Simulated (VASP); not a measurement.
# Mg2Zn (P6_3/mmc) in VASP: a series of runs, part 2 of 2

VASP 6.6.1. The steps go on from the part before.

## Step 3: Single point, r2SCAN

This run uses another cell than the first one, of 21.20 Å³/atom.

File POSCAR:

```
Mg2Zn
1.0
    3.1487683182      0.0000000000      0.0000000000
   -1.5743841591      2.7269137091      0.0000000000
    0.0000000000      0.0000000000     14.8114576652
Mg Zn
4 2
Direct
    0.3333333333      0.6666666667      0.4081770000
    0.3333333333      0.6666666667      0.0918230000
    0.6666666667      0.3333333333      0.9081770000
    0.6666666667      0.3333333333      0.5918230000
    0.6666666667      0.3333333333      0.2500000000
    0.3333333333      0.6666666667      0.7500000000
```

File INCAR.step1:

```
SYSTEM = Mg2Zn
ALGO = Normal
EDIFF = 1E-4
ENCUT = 520
GGA = PE
ISMEAR = -1
LASPH = .True.
LCHARG = .False.
LREAL = .False.
LWAVE = .True.
NBANDS = 25
NELM = 100
PREC = Accurate
SIGMA = 0.05
```

File INCAR.step2:

```
SYSTEM = Mg2Zn
ALGO = Normal
EDIFF = 1E-7
ENCUT = 520
ISIF = 2
ISMEAR = -1
ISTART = 1
LASPH = .True.
LCHARG = .True.
LELF = .True.
LMIXTAU = .True.
LREAL = .False.
LVHAR = .True.
LWAVE = .False.
METAGGA = R2SCAN
NBANDS = 25
NELM = 100
PREC = Accurate
SIGMA = 0.05
```

File KPOINTS:

```
k-points
0
Gamma
  9 9 2
  0 0 0
```

Potentials or basis: VASP PAW PBE potentials, release 64 (Mg, Zn).

Run with:

```console
$ cat potpaw_PBE.64/Mg/POTCAR potpaw_PBE.64/Zn/POTCAR > POTCAR
$ cp INCAR.step1 INCAR
$ mpirun -np 1 vasp_std > vasp.out
$ cp INCAR.step2 INCAR
$ mpirun -np 1 vasp_std > vasp.out
```

OUTCAR:

```text
SYSTEM = Mg2Zn
   EDIFF = 1E-7
   ENCUT = 520
   ISIF = 2
   ISMEAR = -1
   ISTART = 1
   LASPH = .True.
   LREAL = .False.
   METAGGA = R2SCAN
   NELM = 100
   PREC = Accurate

 ion  position               nearest neighbor table
   1  0.333  0.667  0.408-   5 2.97   5 2.97   5 2.97   4 3.27   4 3.27   4 3.27
   2  0.333  0.667  0.092-   5 2.97   5 2.97   5 2.97   3 3.27   3 3.27   3 3.27
   3  0.667  0.333  0.908-   6 2.97   6 2.97   6 2.97   2 3.27   2 3.27   2 3.27
   4  0.667  0.333  0.592-   6 2.97   6 2.97   6 2.97   1 3.27   1 3.27   1 3.27
   5  0.667  0.333  0.250-   1 2.97   2 2.97   1 2.97   2 2.97   1 2.97   2 2.97
   6  0.333  0.667  0.750-   3 2.97   4 2.97   3 2.97   4 2.97   3 2.97   4 2.97

  LATTYP: Found a hexagonal cell.
 ALAT       =     3.1487683182
 C/A-ratio  =     4.7038893207

  Lattice vectors:

 A1 = (   3.1487683182,   0.0000000000,   0.0000000000)
 A2 = (  -1.5743841591,   2.7269137091,   0.0000000000)
 A3 = (   0.0000000000,   0.0000000000,  14.8114576652)

Analysis of symmetry for initial positions (statically):
=====================================================================
 Subroutine PRICEL returns:
 Original cell was already a primitive cell.

 Routine SETGRP: Setting up the symmetry group for a
 hexagonal supercell.

 Subroutine GETGRP returns: Found 24 space group operations
 (whereof 12 operations were pure point group operations)
 out of a pool of 24 trial point group operations.

The static configuration has the point symmetry D_3d.
 The point group associated with its full space group is D_6h.

Analysis of symmetry for dynamics (positions and initial velocities):
=====================================================================
 Subroutine PRICEL returns:
 Original cell was already a primitive cell.

 Routine SETGRP: Setting up the symmetry group for a
 hexagonal supercell.

 Subroutine GETGRP returns: Found 24 space group operations
 (whereof 12 operations were pure point group operations)
 out of a pool of 24 trial point group operations.

[... 130 lines left out ...]
  Fermi-wavevector in a.u.,A,eV,Ry     =   1.033526  1.953081 14.533424  1.068177
  Thomas-Fermi vector in A             =   2.167777
   LORBIT       =      0    0 simple, 1 ext, 2 COOP (PROOUT), +10 PAW based schemes
   METAGGA = R2SCAN    functional components
   LHFCALC =     F    Hartree Fock is set to
   AEXX    =    0.0000 exact exchange contribution
   IVDW    =     0    specifies the selected vdW correction
   LEPSILON=     F    determine dielectric tensor
   LRPA    =     F    only Hartree local field effects (RPA)
 non-spin polarized calculation
  energy-cutoff  :      520.00
  volume of cell :      127.18
 maximum number of plane-waves:      3446
 NGX is ok and might be reduce to    24
   NGX = 11   NGY = 11   NGZ = 55

 number of electron      31.9999995 magnetization

 Free energy of the ion-electron system (eV)
  ---------------------------------------------------
  ext. energy  EPLUGINS =         0.00000000
  ---------------------------------------------------
  free energy    TOTEN  =       -34.12705786 eV

  energy without entropy =      -34.10735881  energy(sigma->0) =      -34.11720834

 E-fermi :   2.3044     XC(G=0):  -9.8135

 val. band max:        2.2939451409   @ k =   0.3333   0.3333   0.0000
 cond. band min:       2.4618779321   @ k =   0.2222   0.0000   0.0000
 fundamental gap:      0.1679327912
 Fermi energy:         2.3044192945

 k-point     1 :       0.0000    0.0000    0.0000
  band No.  band energies     occupation
      1      -5.8093      2.00000
      2      -5.5213      2.00000
      3      -5.2040      2.00000
      4      -5.1306      2.00000
      5      -5.0017      2.00000
      6      -5.0017      2.00000
[... 661 lines left out ...]
     24       5.9263      0.00000
     25       6.1273      0.00000

------------------------ aborting loop because EDIFF is reached ----------------------------------------

  FORCE on cell =-STRESS in cart. coord.  units (eV):
  Direction    XX          YY          ZZ          XY          YZ          ZX
  --------------------------------------------------------------------------------------
  -------------------------------------------------------------------------------------
  Total       -2.0744829     -2.0744834     -4.4133487     -0.0000000     -0.0000000     -0.0000000
  in kB      -26.1342793    -26.1342861    -55.5992490     -0.0000000     -0.0000000     -0.0000000
  external PRESSURE =     -35.9559382 kB  Pullay stress =       0.0000000 kB

 VOLUME and BASIS-vectors are now :
 -----------------------------------------------------------------------------
  energy-cutoff  :      520.00
  volume of cell :      127.18
      direct lattice vectors                 reciprocal lattice vectors
     3.148768318  0.000000000  0.000000000     0.317584496  0.183357471  0.000000000
    -1.574384159  2.726913709  0.000000000     0.000000000  0.366714941  0.000000000
     0.000000000  0.000000000 14.811457665     0.000000000  0.000000000  0.067515299

 POSITION                                       TOTAL-FORCE (eV/Angst)
 -----------------------------------------------------------------------------------
     -0.00000      1.81794      6.04570        -0.000000      0.000000     -0.154018
     -0.00000      1.81794      1.36003         0.000000      0.000000      0.154018
      1.57438      0.90897     13.45143        -0.000000      0.000000     -0.154018
      1.57438      0.90897      8.76576        -0.000000     -0.000000      0.154018
      1.57438      0.90897      3.70286         0.000000      0.000000      0.000000
     -0.00000      1.81794     11.10859        -0.000000     -0.000000      0.000000
 -----------------------------------------------------------------------------------
    total drift:                               -0.000000      0.000000     -0.000000

  FREE ENERGIE OF THE ION-ELECTRON SYSTEM (eV)
  ---------------------------------------------------
  free  energy   TOTEN  =       -34.1270578637 eV

  energy  without entropy=      -34.1073588146  energy(sigma->0) =      -34.11720834
```

OUTCAR.step1:

```text
SYSTEM = Mg2Zn
   EDIFF = 1E-4
   ENCUT = 520
   GGA = PE
   ISMEAR = -1
   LASPH = .True.
[... 908 lines left out ...]
      1.57438      0.90897      8.76576        -0.000000     -0.000000      0.084548
      1.57438      0.90897      3.70286        -0.000000      0.000000      0.000000
     -0.00000      1.81794     11.10859         0.000000     -0.000000      0.000000
 -----------------------------------------------------------------------------------
    total drift:                               -0.000000      0.000000     -0.000000

  FREE ENERGIE OF THE ION-ELECTRON SYSTEM (eV)
  ---------------------------------------------------
  free  energy   TOTEN  =        -8.1874636634 eV

  energy  without entropy=       -8.1650492774  energy(sigma->0) =       -8.17625647
```

Wall time 3.5 min (1 thread of AMD EPYC 9R45 (Zen 5), shared host); peak memory 0.26 GiB.

Results:

```yaml
Free_energy: -34.1271 eV
Pressure: -3.6 GPa
Largest_force: 0.154 eV/Å
Band_gap_on_the_k_mesh: zero (bands 16 and 17 overlap by 2.20 eV)
```

Forces on the atoms (eV/Å):
```
Mg   0.000  0.000 -0.154
Mg   0.000  0.000  0.154
Mg   0.000  0.000 -0.154
Mg   0.000  0.000  0.154
Zn   0.000  0.000  0.000
Zn   0.000  0.000  0.000
```

Levels at points of the mesh, in eV from the Fermi level:
| k point | band 14 | band 15 | band 16 | band 17 | band 18 | band 19 |
| --- | --- | --- | --- | --- | --- | --- |
| (0.00, 0.00, 0.00) | -4.93 | -4.80 | -1.69 | -0.80 | 3.31 | 4.12 |
| (0.00, 0.00, 0.50) | -6.08 | -3.26 | -3.26 | 1.09 | 1.09 | 6.63 |

Caveat: the cell stands under tension; the PAW data sets were made with another functional, which shifts forces and pressure a little.

The gap in the log of VASP goes by the Fermi energy; the results here count the filled bands.